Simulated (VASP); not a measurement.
# CuAs2 (I4/mcm) in VASP: single point with r2SCAN

Aim: the single point of CuAs2 with r2SCAN.

Program: VASP 6.6.1. These are calculated values, not measurements. Logs are shortened: lines on timing, memory, paths and dates and some standing lists are left out, and cuts for length are marked.

**1. The structure**

Symmetry: I4/mcm, No. 140, tetragonal system. The conventional cell has a = 6.202 Å, b = 6.202 Å, c = 5.200 Å, α = 90.00°, β = 90.00°, γ = 90.00°. Around Cu (site symmetry 422) lie 2 Cu at 2.60 Å and 8 As at 2.72 Å. As (site symmetry m2m) has 1 As at 2.47 Å and 4 Cu at 2.72 Å as nearest neighbours.

The cell comes from a database or a generator and needn't be the stable form of this composition.

**2. Single point, r2SCAN**

POSCAR

```
CuAs2
1.0
    5.0980706400     -0.0501454482     -0.0000001946
   -2.4020369286      4.4970053824     -0.0000001946
   -1.3480166855     -2.2234296865      4.3854361540
Cu As
2 4
Direct
    0.7500000000      0.7500000000      0.0000000000
    0.2500000000      0.2500000000      0.0000000000
    0.1407099384      0.6407099384      0.7814198769
    0.6407099384      0.8592900616      0.5000000000
    0.3592900616      0.1407099384      0.5000000000
    0.8592900616      0.3592900616      0.2185801231
```

INCAR.step1

```
SYSTEM = CuAs2
PREC = Accurate
ENCUT = 520
ISMEAR = -1
SIGMA = 0.15
LREAL = .False.
LASPH = .True.
NELM = 60
NBANDS = 30
GGA = PE
ALGO = Normal
EDIFF = 1E-4
LWAVE = .True.
LCHARG = .False.
```

INCAR.step2

```
SYSTEM = CuAs2
PREC = Accurate
ENCUT = 520
EDIFF = 1E-6
ISMEAR = -1
SIGMA = 0.15
LREAL = .False.
LASPH = .True.
NELM = 60
ALGO = Normal
ISIF = 2
LWAVE = .False.
LCHARG = .False.
METAGGA = R2SCAN
LMIXTAU = .True.
NBANDS = 30
ISTART = 1
```

KPOINTS

```
regular mesh
0
Gamma
  6 6 6
  0 0 0
```

Potentials or basis: VASP PAW PBE potentials, release 64 (Cu, As).

Started as:

```
$ cat potpaw_PBE.64/Cu/POTCAR potpaw_PBE.64/As/POTCAR > POTCAR
$ cp INCAR.step1 INCAR
$ mpirun -np 1 vasp_std > vasp.out
$ cp INCAR.step2 INCAR
$ mpirun -np 1 vasp_std > vasp.out
```

OUTCAR:

```text
SYSTEM = CuAs2
   PREC = Accurate
   ENCUT = 520
   EDIFF = 1E-6
   ISMEAR = -1
   LREAL = .False.
   LASPH = .True.
   NELM = 60
   ISIF = 2
   METAGGA = R2SCAN
   ISTART = 1

 ion  position               nearest neighbor table
   1  0.750  0.750  0.000-   2 2.60   2 2.60   6 2.72   3 2.72   6 2.72   5 2.72   3 2.72   4 2.72
                             5 2.72   4 2.72
   2  0.250  0.250  0.000-   1 2.60   1 2.60   3 2.72   6 2.72   3 2.72   4 2.72   6 2.72   5 2.72
                             4 2.72   5 2.72
   3  0.141  0.641  0.781-   6 2.47   2 2.72   1 2.72   2 2.72   1 2.72
   4  0.641  0.859  0.500-   5 2.47   2 2.72   1 2.72   2 2.72   1 2.72
   5  0.359  0.141  0.500-   4 2.47   1 2.72   2 2.72   1 2.72   2 2.72
   6  0.859  0.359  0.219-   3 2.47   1 2.72   2 2.72   1 2.72   2 2.72

  LATTYP: Found a body centered tetragonal cell.
 ALAT       =     6.2019430107
 C/A-ratio  =     0.8384959244

  Lattice vectors:

 A1 = (   5.0980706400,  -0.0501454482,  -0.0000001946)
 A2 = (  -2.4020369286,   4.4970053824,  -0.0000001946)
 A3 = (  -1.3480166855,  -2.2234296865,   4.3854361540)

Analysis of symmetry for initial positions (statically):
=====================================================================
 Subroutine PRICEL returns:
 Original cell was already a primitive cell.

 Routine SETGRP: Setting up the symmetry group for a
 body centered tetragonal supercell.

 Subroutine GETGRP returns: Found 16 space group operations
 (whereof  8 operations were pure point group operations)
 out of a pool of 16 trial point group operations.

The static configuration has the point symmetry C_4h.
 The point group associated with its full space group is D_4h.

Analysis of symmetry for dynamics (positions and initial velocities):
=====================================================================
 Subroutine PRICEL returns:
 Original cell was already a primitive cell.

 Routine SETGRP: Setting up the symmetry group for a
 body centered tetragonal supercell.

 Subroutine GETGRP returns: Found 16 space group operations
 (whereof  8 operations were pure point group operations)
 out of a pool of 16 trial point group operations.

The dynamic configuration has the point symmetry C_4h.
 The point group associated with its full space group is D_4h.

 Subroutine INISYM returns: Found 16 space group operations
 (whereof  8 operations are pure point group operations),
 and found     1 'primitive' translations

----------------------------------------------------------------------------------------

                                     Primitive cell

  volume of cell :     100.0125

  direct lattice vectors                    reciprocal lattice vectors
     5.098070640 -0.050145448 -0.000000195     0.197188651  0.105326635  0.114013736
    -2.402036929  4.497005382 -0.000000195     0.002198826  0.223544692  0.114013736
    -1.348016685 -2.223429686  4.385436154     0.000000009  0.000000015  0.228027500

  length of vectors
     5.098317253  5.098317253  5.098317253     0.250950585  0.250950585  0.228027500

  position of ions in fractional coordinates (direct lattice)
     0.750000000  0.750000000  0.000000000
     0.250000000  0.250000000  0.000000000
     0.140709938  0.640709938  0.781419877
     0.640709938  0.859290062  0.500000000
     0.359290062  0.140709938  0.500000000
     0.859290062  0.359290062  0.218580123

  ion indices of the primitive-cell ions
   primitive index   ion index
                 1           1
                 2           2
                 3           3
                 4           4
                 5           5
                 6           6

----------------------------------------------------------------------------------------

 KPOINTS: regular mesh

Automatic generation of k-mesh.
 Grid dimensions read from file:
 generate k-points for:    6    6    6

 Generating k-lattice:

  Cartesian coordinates                     Fractional coordinates (reciprocal lattice)
     0.032864775  0.017554439  0.019002289     0.166666667  0.000000000  0.000000000
     0.000366471  0.037257449  0.019002289    -0.000000000  0.166666667 -0.000000000
     0.000000001  0.000000002  0.038004583     0.000000000  0.000000000  0.166666667

  Length of vectors
     0.041825098  0.041825098  0.038004583

  Shift w.r.t. Gamma in fractional coordinates (k-lattice)
     0.000000000  0.000000000  0.000000000

 Subroutine IBZKPT returns following result:
 ===========================================

 Found     30 irreducible k-points:

 Following reciprocal coordinates:
            Coordinates               Weight
  0.000000  0.000000  0.000000      1.000000
  0.166667  0.000000 -0.000000      8.000000
  0.333333  0.000000 -0.000000      8.000000
  0.500000  0.000000 -0.000000      4.000000
  0.166667  0.166667 -0.000000      8.000000
  0.333333  0.166667 -0.000000     16.000000
[... 16 lines left out ...]
 -0.333333 -0.333333  0.166667      8.000000
 -0.166667 -0.333333  0.166667      8.000000
 [... further k-points ...]
   k-points           NKPTS =     30   k-points in BZ     NKDIM =     30   number of bands    NBANDS=     30
   number of dos      NEDOS =    301   number of ions     NIONS =      6
   total plane-waves  NPLWV =  64000
   dimension x,y,z NGX =    40 NGY =   40 NGZ =   40
   dimension x,y,z NGXF=    80 NGYF=   80 NGZF=   80
   ions per type =               2   4
   NGX,Y,Z   is equivalent  to a cutoff of  13.04, 13.04, 13.04 a.u.
   NGXF,Y,Z  is equivalent  to a cutoff of  26.09, 26.09, 26.09 a.u.
 SYSTEM =  CuAs2
   PREC   = accura    normal or accurate (medium, high low for compatibility)
   ISTART =      1    job   : 0-new  1-cont  2-samecut
   ICHARG =      0    charge: 1-file 2-atom 10-const
   ISPIN  =      1    spin polarized calculation?
   LNONCOLLINEAR =      F non collinear calculations
   LSORBIT =      F    spin-orbit coupling
   LASPH  =      T    aspherical Exc in radial PAW
   ENCUT  =  520.0 eV  38.22 Ry    6.18 a.u.   9.48  9.48  9.48*2*pi/ulx,y,z
   NELM   =     60;   NELMIN=  2; NELMDL=  0     # of ELM steps
   EDIFF  = 0.1E-05   stopping-criterion for ELM
   LREAL  =      F    real-space projection
   EDIFFG = 0.1E-04   stopping-criterion for IOM
   NSW    =      0    number of steps for IOM
   IBRION =     -1    ionic relax: 0-MD 1-quasi-New 2-CG
   NFREE  =      0    steps in history (QN), initial steepest desc. (CG)
   ISIF   =      2    stress and relaxation
   ISYM   =      2    0-nonsym 1-usesym 2-fastsym
   POTIM  = 0.5000    time-step for ionic-motion
   TEBEG  =    0.0;   TEEND  =   0.0 temperature during run
   PSTRESS=    0.0 pullay stress
   NELECT =      42.0000    total number of electrons
   NUPDOWN=      -1.0000    fix difference up-down
   EMIN   =  10.00;   EMAX   =-10.00  energy-range for DOS
   EFERMI =   0.00;   METHOD = LEGACY
   ISMEAR =    -1;   SIGMA  =   0.15  broadening in eV -4-tet -1-fermi 0-gaus
   EFERMI_NEDOS =   21; number of points for ismear=-14 and -15
   IALGO  =     38    algorithm
   IMIX   =      4    mixing-type and parameters
     AMIX     =   0.40;   BMIX     =  1.00
     AMIX_MAG =   1.60;   BMIX_MAG =  1.00
  volume/ion in A,a.u.               =      16.67       112.49
  Fermi-wavevector in a.u.,A,eV,Ry     =   1.225951  2.316712 20.448961  1.502956
  Thomas-Fermi vector in A             =   2.360970
   LORBIT       =      0    0 simple, 1 ext, 2 COOP (PROOUT), +10 PAW based schemes
   METAGGA = R2SCAN    functional components
   LHFCALC =     F    Hartree Fock is set to
   AEXX    =    0.0000 exact exchange contribution
   IVDW    =     0    specifies the selected vdW correction
   LEPSILON=     F    determine dielectric tensor
   LRPA    =     F    only Hartree local field effects (RPA)
 non-spin polarized calculation
  energy-cutoff  :      520.00
  volume of cell :      100.01
 maximum number of plane-waves:      2726
 NGX is ok and might be reduce to    40
   NGX = 19   NGY = 19   NGZ = 19

 number of electron      42.0000008 magnetization

 Free energy of the ion-electron system (eV)
  ---------------------------------------------------
  ext. energy  EPLUGINS =         0.00000000
  ---------------------------------------------------
  free energy    TOTEN  =       -78.70616338 eV

  energy without entropy =      -78.55620944  energy(sigma->0) =      -78.63118641

 E-fermi :   6.7514     XC(G=0): -11.8100

 val. band max:        6.7407837566   @ k =  -0.3333   0.3333   0.3333
 cond. band min:       6.7686806192   @ k =   0.3333   0.1667  -0.0000
 fundamental gap:      0.0278968626
 Fermi energy:         6.7513736572

 k-point     1 :       0.0000    0.0000    0.0000
  band No.  band energies     occupation
      1      -8.6132      2.00000
      2      -4.0852      2.00000
      3      -2.6804      2.00000
      4      -2.6804      2.00000
      5       1.0187      2.00000
      6       1.0634      2.00000
[... 22 lines left out ...]
     29      14.2004      0.00000
     30      14.2005      0.00000

 k-point     2 :       0.1667    0.0000   -0.0000
  band No.  band energies     occupation
      1      -8.3776      2.00000
      2      -4.4080      2.00000
      3      -3.0226      2.00000
      4      -2.9411      2.00000
      5       0.6654      2.00000
      6       0.7797      2.00000
[... 22 lines left out ...]
     29      13.6117      0.00000
     30      14.1385      0.00000

 k-point     3 :       0.3333    0.0000   -0.0000
  band No.  band energies     occupation
      1      -7.6893      2.00000
      2      -5.3702      2.00000
      3      -3.5219      2.00000
      4      -3.3818      2.00000
      5       0.2109      2.00000
      6       0.4412      2.00000
[... 22 lines left out ...]
     29      13.6641      0.00000
     30      13.8597      0.00000

 k-point     4 :       0.5000    0.0000   -0.0000
  band No.  band energies     occupation
      1      -6.6202      2.00000
      2      -6.6202      2.00000
      3      -3.6271      2.00000
      4      -3.6271      2.00000
      5       0.1206      2.00000
      6       0.1206      2.00000
[... 22 lines left out ...]
     29      13.5162      0.00000
     30      13.5163      0.00000

 k-point     5 :       0.1667    0.1667   -0.0000
  band No.  band energies     occupation
      1      -7.8603      2.00000
      2      -5.1246      2.00000
      3      -3.4618      2.00000
      4      -3.3385      2.00000
      5       0.3808      2.00000
      6       1.1278      2.00000
[... 22 lines left out ...]
     29      14.1274      0.00000
     30      14.2168      0.00000
[... 526 lines left out ...]
     29      13.2211      0.00000
     30      13.7250      0.00000

 k-point    22 :      -0.1667    0.5000    0.1667
  band No.  band energies     occupation
      1      -6.7987      2.00000
      2      -6.1040      2.00000
      3      -4.0469      2.00000
      4      -3.8833      2.00000
      5       0.2875      2.00000
      6       1.1060      2.00000
[... 22 lines left out ...]
     29      13.6446      0.00000
     30      13.9708      0.00000

 k-point    23 :      -0.3333   -0.3333    0.1667
  band No.  band energies     occupation
      1      -6.4629      2.00000
      2      -6.2512      2.00000
      3      -4.4659      2.00000
      4      -3.8314      2.00000
      5       0.4984      2.00000
      6       0.7847      2.00000
[... 22 lines left out ...]
     29      13.8282      0.00000
     30      13.9091      0.00000

 k-point    24 :      -0.1667   -0.3333    0.1667
  band No.  band energies     occupation
      1      -7.2439      2.00000
      2      -5.7407      2.00000
      3      -3.7691      2.00000
      4      -3.7436      2.00000
      5       0.5679      2.00000
      6       1.1114      2.00000
[... 22 lines left out ...]
     29      13.4845      0.00000
     30      14.1146      0.00000

 [... further k-points ...]

------------------------ aborting loop because EDIFF is reached ----------------------------------------

  FORCE on cell =-STRESS in cart. coord.  units (eV):
  Direction    XX          YY          ZZ          XY          YZ          ZX
  --------------------------------------------------------------------------------------
  -------------------------------------------------------------------------------------
  Total        0.0373383      0.0204265      0.0471676     -0.0162125      0.0000000      0.0000000
  in kB        0.5981504      0.3272276      0.7556136     -0.2597210      0.0000000      0.0000000
  external PRESSURE =       0.5603305 kB  Pullay stress =       0.0000000 kB

 VOLUME and BASIS-vectors are now :
 -----------------------------------------------------------------------------
  energy-cutoff  :      520.00
  volume of cell :      100.01
      direct lattice vectors                 reciprocal lattice vectors
     5.098070640 -0.050145448 -0.000000195     0.197188651  0.105326635  0.114013736
    -2.402036929  4.497005382 -0.000000195     0.002198826  0.223544692  0.114013736
    -1.348016685 -2.223429686  4.385436154     0.000000009  0.000000015  0.228027500

 POSITION                                       TOTAL-FORCE (eV/Angst)
 -----------------------------------------------------------------------------------
      2.02203      3.33514     -0.00000         0.000000      0.000000      0.000000
      0.67401      1.11171     -0.00000         0.000000      0.000000     -0.000000
     -1.87503      1.13679      3.42687         0.000000      0.000000      0.004981
      0.52833      2.72039      2.19272         0.004259     -0.002582      0.000000
      0.81969     -0.49696      2.19272        -0.004259      0.002582      0.000000
      3.22304      1.08664      0.95857        -0.000000     -0.000000     -0.004981
 -----------------------------------------------------------------------------------
    total drift:                                0.000000      0.000000     -0.000000

  FREE ENERGIE OF THE ION-ELECTRON SYSTEM (eV)
  ---------------------------------------------------
  free  energy   TOTEN  =       -78.7061633764 eV

  energy  without entropy=      -78.5562094365  energy(sigma->0) =      -78.63118641
```

Wall time 4.4 min (1 thread of Intel Xeon Platinum 8488C (Sapphire Rapids), shared host); peak memory 0.29 GiB.

What came out:

* Free energy: -78.7062 eV
* Pressure: 0.1 GPa
* Largest force: 0.005 eV/Å
* Band gap on the k mesh: none (metal or under the smearing width)

Forces in eV/Å, atoms in the order of the input:
```
Cu   0.000  0.000  0.000
Cu   0.000  0.000  0.000
As   0.000  0.000  0.005
As   0.004 -0.003  0.000
As  -0.004  0.003  0.000
As   0.000  0.000 -0.005
```

Caveat: the PAW data sets were made with another functional, which shifts forces and pressure a little.
